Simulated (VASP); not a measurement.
# BaC2 (R3m) in VASP: a series of runs, part 2 of 2

VASP 6.6.1.

## (4) Single point, LDA (all C atoms moved +0.037 Å, as atom 2 along Cartesian [0 0 1])

Input file INCAR:

```
PREC = Accurate
ENCUT = 520
EDIFF = 1E-6
ISMEAR = 0
SIGMA = 0.05
LREAL = False
LASPH = True
NELM = 100
ALGO = Fast
ISIF = 2
LWAVE = False
LCHARG = True
LELF = True
LVHAR = True
NBANDS = 16
```

Input file KPOINTS:

```
Automatic mesh
0
Gamma
  9 9 9
```

Input file POSCAR:

```
BaC2
1.0
    2.6188173636      1.5119749099      2.4859528344
   -2.6188173636      1.5119749099      2.4859528344
    0.0000000000     -3.0239498197      2.4859528344
Ba C
1 2
Direct
    0.0000000000      0.0000000000      0.0000000000
    0.5899652531      0.5899652531      0.5899652531
    0.4200912531      0.4200912531      0.4200912531
```

Potentials or basis: VASP PAW LDA potentials, release 64 (Ba_sv, C).

The run is started by

```
$ cat potpaw_LDA.64/Ba_sv/POTCAR potpaw_LDA.64/C/POTCAR > POTCAR
$ mpirun -np 1 vasp_std > vasp.out
```

OUTCAR:

```text
PREC = Accurate
   ENCUT = 520
   EDIFF = 1E-6
   ISMEAR = 0
   LREAL = False
   LASPH = True
   NELM = 100
   ISIF = 2

 ion  position               nearest neighbor table
   1  0.000  0.000  0.000-   2 3.06   2 3.08   2 3.08   2 3.08   3 3.09   3 3.09   3 3.09   3 3.13

   2  0.590  0.590  0.590-   3 1.27   1 3.06   1 3.08   1 3.08   1 3.08
   3  0.420  0.420  0.420-   2 1.27   1 3.09   1 3.09   1 3.09   1 3.13

  LATTYP: Found a trigonal (rhomboedric) cell.
 ALAT       =     3.9146179899
 COS(alpha) =     0.1049204312

  Lattice vectors:

 A1 = (   2.6188173636,   1.5119749099,   2.4859528344)
 A2 = (  -2.6188173636,   1.5119749099,   2.4859528344)
 A3 = (   0.0000000000,  -3.0239498197,   2.4859528344)

Analysis of symmetry for initial positions (statically):
=====================================================================
 Subroutine PRICEL returns:
 Original cell was already a primitive cell.

 Routine SETGRP: Setting up the symmetry group for a
 trigonal (rhombohedral) supercell.

 Subroutine GETGRP returns: Found  6 space group operations
 (whereof  6 operations were pure point group operations)
 out of a pool of 12 trial point group operations.

The static configuration has the point symmetry C_3v.

Analysis of symmetry for dynamics (positions and initial velocities):
=====================================================================
 Subroutine PRICEL returns:
 Original cell was already a primitive cell.

 Routine SETGRP: Setting up the symmetry group for a
 trigonal (rhombohedral) supercell.

 Subroutine GETGRP returns: Found  6 space group operations
 (whereof  6 operations were pure point group operations)
 out of a pool of 12 trial point group operations.

The dynamic configuration has the point symmetry C_3v.

 Subroutine INISYM returns: Found  6 space group operations
 (whereof  6 operations are pure point group operations),
 and found     1 'primitive' translations
[... 118 lines left out ...]
  volume/ion in A,a.u.               =      19.69       132.85
  Fermi-wavevector in a.u.,A,eV,Ry     =   1.101711  2.081932 16.514305  1.213767
  Thomas-Fermi vector in A             =   2.238143
   LORBIT       =      0    0 simple, 1 ext, 2 COOP (PROOUT), +10 PAW based schemes
   GGA     = CA    functional components
   LHFCALC =     F    Hartree Fock is set to
   AEXX    =    0.0000 exact exchange contribution
   IVDW    =     0    specifies the selected vdW correction
   LEPSILON=     F    determine dielectric tensor
   LRPA    =     F    only Hartree local field effects (RPA)
 non-spin polarized calculation
 RMM-DIIS sequential band-by-band and
 Gauss-broadening in eV      SIGMA  =   0.05
  energy-cutoff  :      520.00
  volume of cell :       59.06
 maximum number of plane-waves:      1608
 NGX is ok and might be reduce to    30
   NGX = 15   NGY = 15   NGZ = 15

 number of electron      18.0000002 magnetization

 Free energy of the ion-electron system (eV)
  ---------------------------------------------------
  ext. energy  EPLUGINS =         0.00000000
  ---------------------------------------------------
  free energy    TOTEN  =       -21.70006675 eV

  energy without entropy =      -21.70006675  energy(sigma->0) =      -21.70006675

 E-fermi :   1.8743     XC(G=0):  -9.7466

 val. band max:        1.6053365822   @ k =  -0.4444   0.4444   0.4444
 cond. band min:       2.8516818702   @ k =   0.0000   0.0000   0.0000
 fundamental gap:      1.2463452879
 Fermi energy:         1.8742702989

 k-point     1 :       0.0000    0.0000    0.0000
  band No.  band energies     occupation
      1     -25.0662      2.00000
      2     -10.8390      2.00000
      3      -9.9822      2.00000
      4      -9.9822      2.00000
      5      -9.8640      2.00000
      6      -0.7874      2.00000
[... 433 lines left out ...]
      3     -10.6106      2.00000
      4     -10.4409      2.00000
      5      -9.7680      2.00000
      6      -1.7662      2.00000
[... 8 lines left out ...]
     15       9.8821      0.00000
     16      10.7134      0.00000

 [... further k-points ...]

------------------------ aborting loop because EDIFF is reached ----------------------------------------

  FORCE on cell =-STRESS in cart. coord.  units (eV):
  Direction    XX          YY          ZZ          XY          YZ          ZX
  --------------------------------------------------------------------------------------
  -------------------------------------------------------------------------------------
  Total       -1.5159698     -1.5159698     -1.9534463      0.0000000     -0.0000000      0.0000000
  in kB      -41.1251222    -41.1251222    -52.9929538      0.0000000     -0.0000000      0.0000000
  external PRESSURE =     -45.0810661 kB  Pullay stress =       0.0000000 kB

 VOLUME and BASIS-vectors are now :
 -----------------------------------------------------------------------------
  energy-cutoff  :      520.00
  volume of cell :       59.06
      direct lattice vectors                 reciprocal lattice vectors
     2.618817364  1.511974910  2.485952834     0.190925876  0.110231106  0.134086749
    -2.618817364  1.511974910  2.485952834    -0.190925876  0.110231106  0.134086749
     0.000000000 -3.023949820  2.485952834     0.000000000 -0.220462212  0.134086749

 POSITION                                       TOTAL-FORCE (eV/Angst)
 -----------------------------------------------------------------------------------
      0.00000      0.00000      0.00000         0.000000      0.000000      0.057639
      0.00000      0.00000      4.39988         0.000000     -0.000000     -0.423052
      0.00000      0.00000      3.13298         0.000000      0.000000      0.365413
 -----------------------------------------------------------------------------------
    total drift:                                0.000000     -0.000000      0.000028

  FREE ENERGIE OF THE ION-ELECTRON SYSTEM (eV)
  ---------------------------------------------------
  free  energy   TOTEN  =       -21.7000667512 eV

  energy  without entropy=      -21.7000667512  energy(sigma->0) =      -21.70006675
```

OSZICAR:

```text
N       E                     dE             d eps       ncg     rms          rms(c)
DAV:   1     0.732830183190E+02    0.73283E+02   -0.85457E+03  2720   0.102E+03
DAV:   2    -0.201755275104E+02   -0.93459E+02   -0.87822E+02  3920   0.189E+02
DAV:   3    -0.246400008774E+02   -0.44645E+01   -0.44515E+01  3664   0.417E+01
DAV:   4    -0.246965900820E+02   -0.56589E-01   -0.56569E-01  3800   0.466E+00
DAV:   5    -0.246978606051E+02   -0.12705E-02   -0.12705E-02  3648   0.487E-01    0.855E+00
RMM:   6    -0.218790421715E+02    0.28188E+01   -0.40423E+00  2849   0.835E+00    0.388E+00
RMM:   7    -0.217243065718E+02    0.15474E+00   -0.15539E+00  3322   0.554E+00    0.211E+00
RMM:   8    -0.217384786909E+02   -0.14172E-01   -0.31339E-01  3199   0.261E+00    0.840E-01
RMM:   9    -0.216982243870E+02    0.40254E-01   -0.80282E-02  3771   0.130E+00    0.219E-01
RMM:  10    -0.216995403443E+02   -0.13160E-02   -0.22322E-02  4061   0.606E-01    0.795E-02
RMM:  11    -0.216999140255E+02   -0.37368E-03   -0.36657E-03  4219   0.245E-01    0.296E-02
RMM:  12    -0.217000327707E+02   -0.11875E-03   -0.13824E-03  4496   0.123E-01    0.205E-02
RMM:  13    -0.217000500267E+02   -0.17256E-04   -0.35109E-04  4351   0.642E-02    0.759E-03
RMM:  14    -0.217000619552E+02   -0.11928E-04   -0.11811E-04  4479   0.341E-02    0.195E-03
RMM:  15    -0.217000654393E+02   -0.34841E-05   -0.29064E-05  4018   0.169E-02    0.161E-03
RMM:  16    -0.217000664417E+02   -0.10024E-05   -0.95708E-06  3494   0.946E-03    0.389E-04
RMM:  17    -0.217000667512E+02   -0.30947E-06   -0.27802E-06  3031   0.547E-03
   1 F= -.21700067E+02 E0= -.21700067E+02  d E =-.633317E-16
```

stdout:

```text
POSCAR found type information on POSCAR BaC
 POSCAR found :  2 types and       3 ions
 scaLAPACK will be used
 LDA part: xc-table for (Slater(with rela. corr.)+CA(PZ))
 , standard interpolation
 POSCAR, INCAR and KPOINTS ok, starting setup
 FFT: planning ... GRIDC
 FFT: planning ... GRID_SOFT
 FFT: planning ... GRID
 WAVECAR not read
 entering main loop
WARNING in EDDRMM: call to ZHEGV failed, returncode =   8  4     16
WARNING in EDDRMM: call to ZHEGV failed, returncode =   8  4     15
WARNING in EDDRMM: call to ZHEGV failed, returncode =   6  3     11
WARNING in EDDRMM: call to ZHEGV failed, returncode =   8  4     15
WARNING in EDDRMM: call to ZHEGV failed, returncode =   6  3     11
```

Wall time 2.3 min (1 thread of AMD EPYC 7R43 (Zen 3), shared host); peak memory 0.17 GiB.

What came out:

```yaml
Free_energy: -21.7001 eV
Pressure: -4.5 GPa
Largest_force: 0.423 eV/Å
Band_gap_on_the_k_mesh: 1.25 eV, indirect (least direct gap 2.13 eV)
```

Forces on the atoms (eV/Å):
```
Ba   0.000  0.000  0.058
C    0.000  0.000 -0.423
C    0.000  0.000  0.365
```

Caveat: spin-orbit coupling is left out, which moves the levels of the heavy elements; an odd mesh through Γ misses points on the zone boundary, where band edges often lie.

## (5) Summary

| cell | gap on the mesh (eV) | pressure (GPa) | largest force (eV/Å) |
| --- | --- | --- | --- |
| all C atoms moved +0.075 Å, as atom 2 along Cartesian [0 0 1] | 1.25 | -4.5 | 0.46 |
| all C atoms moved +0.025 Å, as atom 2 along Cartesian [0 0 1] | 1.24 | -4.5 | 0.41 |
| all C atoms moved +0.037 Å, as atom 2 along Cartesian [0 0 1] | 1.25 | -4.5 | 0.42 |

Alike in all rows: task single point; level LDA; potentials or basis VASP PAW LDA potentials, release 64 (Ba_sv, C); no spin polarisation; k mesh 9 × 9 × 9; cutoff (eV) 520; smearing gaussian 0.05 eV.

Caveats: spin-orbit coupling is left out, which moves the levels of the heavy elements; an odd mesh through Γ misses points on the zone boundary, where band edges often lie.

Absolute energies hang on the potentials; compare differences alone.
